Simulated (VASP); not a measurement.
# LiVSiO5 (Cmme) in VASP: electric field gradients with r2SCAN

Aim: the electric field gradients of LiVSiO5 with r2SCAN.

Program: VASP 6.6.1. These are calculated values, not measurements. Logs are shortened: lines on timing, memory, paths and dates and some standing lists are left out, and cuts for length are marked.

## Step 1: The cell of the first run

Symmetry: Cmme, No. 67, orthorhombic system. Conventional cell: a = 8.940 Å, b = 8.962 Å, c = 4.629 Å, α = 90.00°, β = 90.00°, γ = 90.00°. Within 2.7 Å of Li (site symmetry 2/m) lie 6 O at 2.06 to 2.52 Å. Within 2.2 Å of V (site symmetry mm2) lie 5 O at 1.63 to 1.90 Å. Si (site symmetry 222) has 4 O at 1.65 Å within 2.2 Å. Within 2.2 Å of O (site symmetry 1) lie 1 Si at 1.65 Å and 1 V at 1.90 Å and 1 Li at 2.06 Å. O (site symmetry mm2) has 1 V at 1.63 Å within 2.2 Å.

## Step 2: Electric field gradients, r2SCAN

POSCAR

```
LiVSiO5
1.0
    4.4701460000     -4.4811290000      0.0000000000
    4.4701460000      4.4811290000      0.0000000000
    0.0000000000      0.0000000000      4.6291280000
Li V Si O
2 2 2 10
Direct
    0.5000000000      0.0000000000      0.5000000000
    0.0000000000      0.5000000000      0.5000000000
    0.7500000000      0.2500000000      0.1044010000
    0.2500000000      0.7500000000      0.8955990000
    0.2500000000      0.2500000000      0.0000000000
    0.7500000000      0.7500000000      0.0000000000
    0.2554770000      0.0403580000      0.7899080000
    0.7500000000      0.2500000000      0.7516860000
    0.4596420000      0.2445230000      0.2100920000
    0.0403580000      0.2554770000      0.2100920000
    0.2445230000      0.4596420000      0.7899080000
    0.7554770000      0.5403580000      0.2100920000
    0.9596420000      0.7445230000      0.7899080000
    0.5403580000      0.7554770000      0.7899080000
    0.2500000000      0.7500000000      0.2483140000
    0.7445230000      0.9596420000      0.2100920000
```

INCAR.step1

```
SYSTEM = LiVSiO5
PREC     = Accurate       ! precision mode
ENCUT    = 520            ! plane-wave cutoff, eV
ISMEAR   = -1             ! smearing method
SIGMA    = 0.02           ! smearing width, eV
LREAL    = Auto         
LASPH    = .True.         ! aspherical terms in the spheres
NELM     = 100            ! most SCF steps
NBANDS   = 64             ! bands
GGA      = PE             ! functional
ALGO     = Normal         ! electronic algorithm
EDIFF    = 1E-4           ! SCF threshold, eV
LWAVE    = .True.         ! write WAVECAR
LCHARG   = .False.        ! write CHGCAR
```

INCAR.step2

```
SYSTEM = LiVSiO5
PREC     = Accurate       ! precision mode
ENCUT    = 520            ! plane-wave cutoff, eV
EDIFF    = 1E-8           ! SCF threshold, eV
ISMEAR   = -1             ! smearing method
SIGMA    = 0.02           ! smearing width, eV
LREAL    = Auto         
LASPH    = .True.         ! aspherical terms in the spheres
NELM     = 100            ! most SCF steps
ALGO     = Normal         ! electronic algorithm
ISIF     = 2              ! what is computed and relaxed
LWAVE    = .False.        ! write WAVECAR
LCHARG   = .False.        ! write CHGCAR
METAGGA  = R2SCAN         ! meta-GGA
LMIXTAU  = .True.       
LEFG     = .True.       
NBANDS   = 64             ! bands
ISTART   = 1
```

KPOINTS

```
Automatic mesh
0
Gamma
  4 4 5
  0 0 0
```

Potentials or basis: VASP PAW PBE potentials, release 64 (Li_sv, V_sv, Si, O).

Launch:

```bash
$ cat potpaw_PBE.64/Li_sv/POTCAR potpaw_PBE.64/V_sv/POTCAR potpaw_PBE.64/Si/POTCAR potpaw_PBE.64/O/POTCAR > POTCAR
$ cp INCAR.step1 INCAR
$ mpirun -np 1 vasp_std > vasp.out
$ cp INCAR.step2 INCAR
$ mpirun -np 1 vasp_std > vasp.out
```

OUTCAR:

```text
SYSTEM = LiVSiO5
   PREC = Accurate
   ENCUT = 520
   EDIFF = 1E-8
   ISMEAR = -1
   LREAL = Auto
   LASPH = .True.
   NELM = 100
   ISIF = 2
   METAGGA = R2SCAN
   ISTART = 1

 ion  position               nearest neighbor table
   1  0.500  0.000  0.500-   7 2.06   9 2.06  14 2.06  16 2.06
   2  0.000  0.500  0.500-  10 2.06  11 2.06  12 2.06  13 2.06
   3  0.750  0.250  0.104-   8 1.63   9 1.90  10 1.90  12 1.90  16 1.90
   4  0.250  0.750  0.896-  15 1.63  11 1.90  13 1.90  14 1.90   7 1.90
   5  0.250  0.250  0.000-   7 1.65   9 1.65  10 1.65  11 1.65
   6  0.750  0.750  0.000-  12 1.65  13 1.65  14 1.65  16 1.65
   7  0.255  0.040  0.790-   5 1.65   4 1.90   1 2.06
   8  0.750  0.250  0.752-   3 1.63
   9  0.460  0.245  0.210-   5 1.65   3 1.90   1 2.06
  10  0.040  0.255  0.210-   5 1.65   3 1.90   2 2.06
  11  0.245  0.460  0.790-   5 1.65   4 1.90   2 2.06
  12  0.755  0.540  0.210-   6 1.65   3 1.90   2 2.06
  13  0.960  0.745  0.790-   6 1.65   4 1.90   2 2.06
  14  0.540  0.755  0.790-   6 1.65   4 1.90   1 2.06
  15  0.250  0.750  0.248-   4 1.63
  16  0.745  0.960  0.210-   6 1.65   3 1.90   1 2.06

  LATTYP: Found a base centered orthorhombic cell.
 ALAT       =     8.9402920000
 B/A-ratio  =     1.0024569667
 C/A-ratio  =     0.5177826407

  Lattice vectors:

 A1 = (   4.4701460000,  -4.4811290000,   0.0000000000)
 A2 = (   4.4701460000,   4.4811290000,   0.0000000000)
 A3 = (   0.0000000000,   0.0000000000,   4.6291280000)

Analysis of symmetry for initial positions (statically):
=====================================================================
 Subroutine PRICEL returns:
 Original cell was already a primitive cell.

 Routine SETGRP: Setting up the symmetry group for a
 base centered orthorhombic supercell.

 Subroutine GETGRP returns: Found  8 space group operations
 (whereof  4 operations were pure point group operations)
 out of a pool of  8 trial point group operations.

The static configuration has the point symmetry C_2h.
 The point group associated with its full space group is D_2h.

Analysis of symmetry for dynamics (positions and initial velocities):
=====================================================================
 Subroutine PRICEL returns:
 Original cell was already a primitive cell.

 Routine SETGRP: Setting up the symmetry group for a
 base centered orthorhombic supercell.

 Subroutine GETGRP returns: Found  8 space group operations
 (whereof  4 operations were pure point group operations)
 out of a pool of  8 trial point group operations.

The dynamic configuration has the point symmetry C_2h.
 The point group associated with its full space group is D_2h.

 Subroutine INISYM returns: Found  8 space group operations
 (whereof  4 operations are pure point group operations),
 and found     1 'primitive' translations

----------------------------------------------------------------------------------------

                                     Primitive cell

  volume of cell :     185.4549

  direct lattice vectors                    reciprocal lattice vectors
     4.470146000 -4.481129000  0.000000000     0.111853170 -0.111579024  0.000000000
     4.470146000  4.481129000  0.000000000     0.111853170  0.111579024  0.000000000
     0.000000000  0.000000000  4.629128000     0.000000000  0.000000000  0.216023407

  length of vectors
     6.329512017  6.329512017  4.629128000     0.157990538  0.157990538  0.216023407

  position of ions in fractional coordinates (direct lattice)
     0.500000000  1.000000000  0.500000000
     1.000000000  0.500000000  0.500000000
     0.750000000  0.250000000  0.104401000
     0.250000000  0.750000000  0.895599000
     0.250000000  0.250000000  0.000000000
     0.750000000  0.750000000  0.000000000
[... 8 lines left out ...]
     0.250000000  0.750000000  0.248314000
     0.744523000  0.959642000  0.210092000

  ion indices of the primitive-cell ions
   primitive index   ion index
                 1           1
                 2           2
                 3           3
                 4           4
[... 85 lines left out ...]
   NFREE  =      0    steps in history (QN), initial steepest desc. (CG)
   ISIF   =      2    stress and relaxation
   ISYM   =      2    0-nonsym 1-usesym 2-fastsym
   POTIM  = 0.5000    time-step for ionic-motion
   TEBEG  =    0.0;   TEEND  =   0.0 temperature during run
   PSTRESS=    0.0 pullay stress
   NELECT =     100.0000    total number of electrons
   NUPDOWN=      -1.0000    fix difference up-down
   EMIN   =  10.00;   EMAX   =-10.00  energy-range for DOS
   EFERMI =   0.00;   METHOD = LEGACY
   ISMEAR =    -1;   SIGMA  =   0.02  broadening in eV -4-tet -1-fermi 0-gaus
   EFERMI_NEDOS =   21; number of points for ismear=-14 and -15
   IALGO  =     38    algorithm
   IMIX   =      4    mixing-type and parameters
     AMIX     =   0.40;   BMIX     =  1.00
     AMIX_MAG =   1.60;   BMIX_MAG =  1.00
  volume/ion in A,a.u.               =      11.59        78.22
  Fermi-wavevector in a.u.,A,eV,Ry     =   1.332484  2.518030 24.157335  1.775514
  Thomas-Fermi vector in A             =   2.461415
   LORBIT       =      0    0 simple, 1 ext, 2 COOP (PROOUT), +10 PAW based schemes
   METAGGA = R2SCAN    functional components
   LHFCALC =     F    Hartree Fock is set to
   AEXX    =    0.0000 exact exchange contribution
   IVDW    =     0    specifies the selected vdW correction
   LEPSILON=     F    determine dielectric tensor
   LRPA    =     F    only Hartree local field effects (RPA)
 non-spin polarized calculation
  energy-cutoff  :      520.00
  volume of cell :      185.45
 maximum number of plane-waves:      5024
   NGX = 23   NGY = 23   NGZ = 17

 number of electron     100.0000019 magnetization

 Free energy of the ion-electron system (eV)
  ---------------------------------------------------
  ext. energy  EPLUGINS =         0.00000000
  ---------------------------------------------------
  free energy    TOTEN  =      -152.67399798 eV

  energy without entropy =     -152.67399798  energy(sigma->0) =     -152.67399798

 E-fermi :   2.1746     XC(G=0): -10.3573

 val. band max:        1.7098318438   @ k =   0.0000   0.0000   0.0000
 cond. band min:       3.4363980486   @ k =   0.5000   0.5000   0.0000
 fundamental gap:      1.7265662048
 Fermi energy:         2.1745824019

 k-point     1 :       0.0000    0.0000    0.0000
  band No.  band energies     occupation
      1     -66.0621      2.00000
      2     -66.0621      2.00000
      3     -42.9516      2.00000
      4     -42.9515      2.00000
      5     -38.9637      2.00000
      6     -38.9635      2.00000
[... 1354 lines left out ...]
     61      10.9417      0.00000
     62      11.2124      0.00000
 [bands above 62 left out]

------------------------ aborting loop because EDIFF is reached ----------------------------------------

  FORCE on cell =-STRESS in cart. coord.  units (eV):
  Direction    XX          YY          ZZ          XY          YZ          ZX
  --------------------------------------------------------------------------------------
  -------------------------------------------------------------------------------------
  Total       -7.9650196     -8.1819988     -8.7532797      0.0000000      0.0000000      0.0000000
  in kB      -68.8111938    -70.6857145    -75.6211104      0.0000000      0.0000000      0.0000000
  external PRESSURE =     -71.7060062 kB  Pullay stress =       0.0000000 kB

 VOLUME and BASIS-vectors are now :
 -----------------------------------------------------------------------------
  energy-cutoff  :      520.00
  volume of cell :      185.45
      direct lattice vectors                 reciprocal lattice vectors
     4.470146000 -4.481129000  0.000000000     0.111853170 -0.111579024  0.000000000
     4.470146000  4.481129000  0.000000000     0.111853170  0.111579024  0.000000000
     0.000000000  0.000000000  4.629128000     0.000000000  0.000000000  0.216023407

 POSITION                                       TOTAL-FORCE (eV/Angst)
 -----------------------------------------------------------------------------------
      2.23507     -2.24056      2.31456        -0.000000      0.000000      0.000000
      2.23507      2.24056      2.31456        -0.000000      0.000000      0.000000
      4.47015     -2.24056      0.48329        -0.000000      0.000000     -0.852484
      4.47015      2.24056      4.14584        -0.000000      0.000000      0.852484
      2.23507      0.00000      0.00000        -0.000000      0.000000      0.000000
      6.70522      0.00000      0.00000        -0.000000      0.000000     -0.000000
[... 8 lines left out ...]
      4.47015      2.24056      1.14948        -0.000000      0.000000     -1.255466
      7.61787      0.96398      0.97254         0.126280      0.160110     -0.355940
 -----------------------------------------------------------------------------------
    total drift:                                0.000000     -0.000000     -0.000000

  FREE ENERGIE OF THE ION-ELECTRON SYSTEM (eV)
  ---------------------------------------------------
  free  energy   TOTEN  =      -152.6739979806 eV

  energy  without entropy=     -152.6739979806  energy(sigma->0) =     -152.67399798

 Electric field gradients (V/A^2)
---------------------------------------------------------------------
 ion       V_xx      V_yy      V_zz      V_xy      V_xz      V_yz
---------------------------------------------------------------------
   1       1.136    -1.163     0.027    -0.000     0.693     0.000
   2       1.136    -1.163     0.027    -0.000    -0.693     0.000
   3     -21.491   -14.941    36.432     0.000    -0.000    -0.000
   4     -21.491   -14.941    36.432     0.000    -0.000    -0.000
   5       3.495   -10.265     6.770    -0.000     0.000     0.000
   6       3.495   -10.265     6.770    -0.000     0.000     0.000
[... 8 lines left out ...]
  15       4.482     1.442    -5.925     0.000    -0.000     0.000
  16       7.198     5.627   -12.825    55.777     6.712    20.685
---------------------------------------------------------------------

 Electric field gradients after diagonalization (V/A^2)
 (convention: |V_zz| > |V_xx| > |V_yy|)
----------------------------------------------------------------------
 ion       V_xx      V_yy      V_zz     asymmetry (V_yy - V_xx)/ V_zz
----------------------------------------------------------------------
   1      -1.163    -0.306     1.469       0.584
   2      -1.163    -0.306     1.469       0.584
   3     -21.491   -14.941    36.432       0.180
   4     -21.491   -14.941    36.432       0.180
   5       6.770     3.495   -10.265       0.319
   6       6.770     3.495   -10.265       0.319
[... 8 lines left out ...]
  15       4.482     1.442    -5.925       0.513
  16     -52.152   -14.767    66.919       0.559
----------------------------------------------------------------------

           NMR quadrupolar parameters

 Cq : quadrupolar parameter    Cq=e*Q*V_zz/h
 eta: asymmetry parameters     (V_yy - V_xx)/ V_zz
 Q  : nuclear electric quadrupole moment in mb (millibarn)
----------------------------------------------------------------------
 ion       Cq(MHz)       eta       Q (mb)
----------------------------------------------------------------------
   1       0.004       0.584       1.000
   2       0.004       0.584       1.000
   3       0.088       0.180       1.000
   4       0.088       0.180       1.000
   5      -0.025       0.319       1.000
   6      -0.025       0.319       1.000
[... 8 lines left out ...]
  15      -0.014       0.513       1.000
  16       0.162       0.559       1.000
----------------------------------------------------------------------
```

Run time: 18 min. Hardware: 1 thread of Intel Xeon Platinum 8259CL at 2.50GHz (Skylake/Cascade Lake), shared host; peak memory 0.4 GiB.

What came out:

```yaml
Free_energy: -152.6740 eV
Largest_force: 1.255 eV/Å
Band_gap_on_the_k_mesh: 1.73 eV (least direct gap 1.99 eV)
Largest_electric_field_gradient_by_atom: Li +1.5; V +36.4; Si -10.3; O +66.9, -5.9 (each value once) V/Å²
```

Forces in eV/Å, atoms in the order of the input:
```
Li   0.000  0.000  0.000
Li   0.000  0.000  0.000
V    0.000  0.000 -0.852
V    0.000  0.000  0.852
Si   0.000  0.000  0.000
Si   0.000  0.000  0.000
O   -0.126 -0.160  0.356
O    0.000  0.000  1.255
O    0.126 -0.160 -0.356
O   -0.126  0.160 -0.356
O    0.126  0.160  0.356
O   -0.126 -0.160 -0.356
O    0.126 -0.160  0.356
O   -0.126  0.160  0.356
O    0.000  0.000 -1.255
O    0.126  0.160 -0.356
```

Electric field gradients, principal values (V/Å²):
```tsv
atom	least	middle	greatest (by size)
1 Li	-0.306	-1.163	1.469
2 Li	-0.306	-1.163	1.469
3 V	-14.941	-21.491	36.432
4 V	-14.941	-21.491	36.432
5 Si	3.495	6.770	-10.265
6 Si	3.495	6.770	-10.265
7 O	-14.767	-52.152	66.919
8 O	1.442	4.482	-5.925
9 O	-14.767	-52.152	66.919
10 O	-14.767	-52.152	66.919
11 O	-14.767	-52.152	66.919
12 O	-14.767	-52.152	66.919
13 O	-14.767	-52.152	66.919
14 O	-14.767	-52.152	66.919
15 O	1.442	4.482	-5.925
16 O	-14.767	-52.152	66.919
```

Caveat: the cutoff is under 1.25 times the usual one of these potentials, so pressure, stress and relaxed cells hold a basis-set (Pulay) error; without QUAD_EFG the Cq values of the log hold for a quadrupole moment of 1 mb, not for the nuclei; the PAW data sets were made with another functional, which shifts forces and pressure a little.
